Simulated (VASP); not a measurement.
# LaHg (Pm-3m) in VASP: a series of runs, part 2 of 2

VASP 6.6.1. Earlier steps stand in the parts before.

**3. Single point, PBEsol+U**

File INCAR:

```
SYSTEM = LaHg
  ALGO = Normal
  EDIFF = 1E-7
  ENCUT = 520
  GGA = PS
  ISIF = 2
  ISMEAR = -1
  LASPH = .True.
  LCHARG = .False.
  LDAU = .True.
  LDAUJ = 0 0
  LDAUL = 3 -1
  LDAUPRINT = 1
  LDAUTYPE = 2
  LDAUU = 3 0
  LMAXMIX = 6
  LREAL = .False.
  LWAVE = .False.
  NBANDS = 18
  NELM = 150
  PREC = Accurate
  SIGMA = 0.08
```

File KPOINTS:

```
k-points
0
Gamma
  12 12 12
  0 0 0
```

File POSCAR:

```
LaHg
1.0
    3.5096627400      0.0000000000      0.0000000000
    0.0000000000      3.5096627400      0.0000000000
    0.0000000000      0.0000000000      3.5096627400
La Hg
1 1
Direct
    0.5000000000      0.5000000000      0.5000000000
    0.0000000000      0.0000000000      0.0000000000
```

Potentials or basis: VASP PAW PBE potentials, release 64 (La, Hg).

Command:

```
> cat potpaw_PBE.64/La/POTCAR potpaw_PBE.64/Hg/POTCAR > POTCAR
> mpirun -np 1 vasp_std > vasp.out
```

OUTCAR:

```text
SYSTEM = LaHg
   EDIFF = 1E-7
   ENCUT = 520
   GGA = PS
   ISIF = 2
   ISMEAR = -1
   LASPH = .True.
   LREAL = .False.
   NELM = 150
   PREC = Accurate

 ion  position               nearest neighbor table
   1  0.500  0.500  0.500-   2 3.04   2 3.04   2 3.04   2 3.04   2 3.04   2 3.04   2 3.04   2 3.04

   2  0.000  0.000  0.000-   1 3.04   1 3.04   1 3.04   1 3.04   1 3.04   1 3.04   1 3.04   1 3.04

  LATTYP: Found a simple cubic cell.
 ALAT       =     3.5096627400

  Lattice vectors:

 A1 = (   3.5096627400,   0.0000000000,   0.0000000000)
 A2 = (   0.0000000000,   3.5096627400,   0.0000000000)
 A3 = (   0.0000000000,   0.0000000000,   3.5096627400)

Analysis of symmetry for initial positions (statically):
=====================================================================
 Subroutine PRICEL returns:
 Original cell was already a primitive cell.

 Routine SETGRP: Setting up the symmetry group for a
 simple cubic supercell.

 Subroutine GETGRP returns: Found 48 space group operations
 (whereof 48 operations were pure point group operations)
 out of a pool of 48 trial point group operations.

The static configuration has the point symmetry O_h .
[... 204 lines left out ...]

  energy without entropy =       -5.86372961  energy(sigma->0) =       -5.88253605

 E-fermi :   9.5386     XC(G=0): -11.8864

 val. band max:        9.5271556354   @ k =   0.0833   0.0833   0.0000
 cond. band min:       9.5404029764   @ k =   0.2500   0.1667   0.1667
 fundamental gap:      0.0132473410
 Fermi energy:         9.5386005006

 k-point     1 :       0.0000    0.0000    0.0000
  band No.  band energies     occupation
      1     -23.2053      2.00000
      2      -6.3960      2.00000
      3      -6.3960      2.00000
      4      -6.3960      2.00000
      5       0.6906      2.00000
      6       0.6906      2.00000
[... 481 lines left out ...]
      5       0.9295      2.00000
      6       1.1923      2.00000
[... 10 lines left out ...]
     17      13.3100      0.00000
     18      13.5459      0.00000

 [... further k-points ...]

------------------------ aborting loop because EDIFF is reached ----------------------------------------

  FORCE on cell =-STRESS in cart. coord.  units (eV):
  Direction    XX          YY          ZZ          XY          YZ          ZX
  --------------------------------------------------------------------------------------
  -------------------------------------------------------------------------------------
  Total        8.2232454      8.2232454      8.2232454      0.0000000      0.0000000      0.0000000
  in kB      304.7597974    304.7597974    304.7597974      0.0000000      0.0000000      0.0000000
  external PRESSURE =     304.7597974 kB  Pullay stress =       0.0000000 kB

 VOLUME and BASIS-vectors are now :
 -----------------------------------------------------------------------------
  energy-cutoff  :      520.00
  volume of cell :       43.23
      direct lattice vectors                 reciprocal lattice vectors
     3.509662740  0.000000000  0.000000000     0.284927662  0.000000000  0.000000000
     0.000000000  3.509662740  0.000000000     0.000000000  0.284927662  0.000000000
     0.000000000  0.000000000  3.509662740     0.000000000  0.000000000  0.284927662

 POSITION                                       TOTAL-FORCE (eV/Angst)
 -----------------------------------------------------------------------------------
      1.75483      1.75483      1.75483         0.000000      0.000000      0.000000
      0.00000      0.00000      0.00000         0.000000      0.000000      0.000000
 -----------------------------------------------------------------------------------
    total drift:                               -0.000000      0.000000      0.000000

  FREE ENERGIE OF THE ION-ELECTRON SYSTEM (eV)
  ---------------------------------------------------
  free  energy   TOTEN  =        -5.9013424955 eV

  energy  without entropy=       -5.8637296109  energy(sigma->0) =       -5.88253605
```

stdout:

```text
POSCAR found type information on POSCAR LaHg
 POSCAR found :  2 types and       2 ions
 scaLAPACK will be used
 -----------------------------------------------------------------------------
|                                                                             |
|                                                                             |
|     You enforced a specific xc type in the INCAR file but a different       |
|     I HOPE YOU KNOW WHAT YOU ARE DOING!                                     |
|                                                                             |
 -----------------------------------------------------------------------------

 LDA part: xc-table for (Slater+PW92), standard interpolation
 POSCAR, INCAR and KPOINTS ok, starting setup
 FFT: planning ... GRIDC
 FFT: planning ... GRID_SOFT
 FFT: planning ... GRID
 WAVECAR not read
 entering main loop
```

It took 68 s on 1 thread of Intel Xeon Platinum 8259CL at 2.50GHz (Skylake/Cascade Lake), shared host; peak memory 0.23 GiB.

What came out:

```yaml
Free_energy: -5.9013 eV
Pressure: 30.5 GPa
Band_gap_on_the_k_mesh: none (metal or under the smearing width)
```

Eigenvalues of the final occupation matrices:
```
    site  spin  trace                         eigenvalues
site 1 f     1   0.05  0.01 0.01 0.01 0.01 0.01 0.01 0.01
site 1 f     2   0.05  0.01 0.01 0.01 0.01 0.01 0.01 0.01
```

Caveat: the pressure on the cell as given is tens of GPa; the PAW data sets were made with another functional, which shifts forces and pressure a little; U without spin polarisation on a metal has little footing; the U is typed as a test and isn't derived for this compound. The run has no spin-orbit coupling, so splittings on Hg, La are missing.
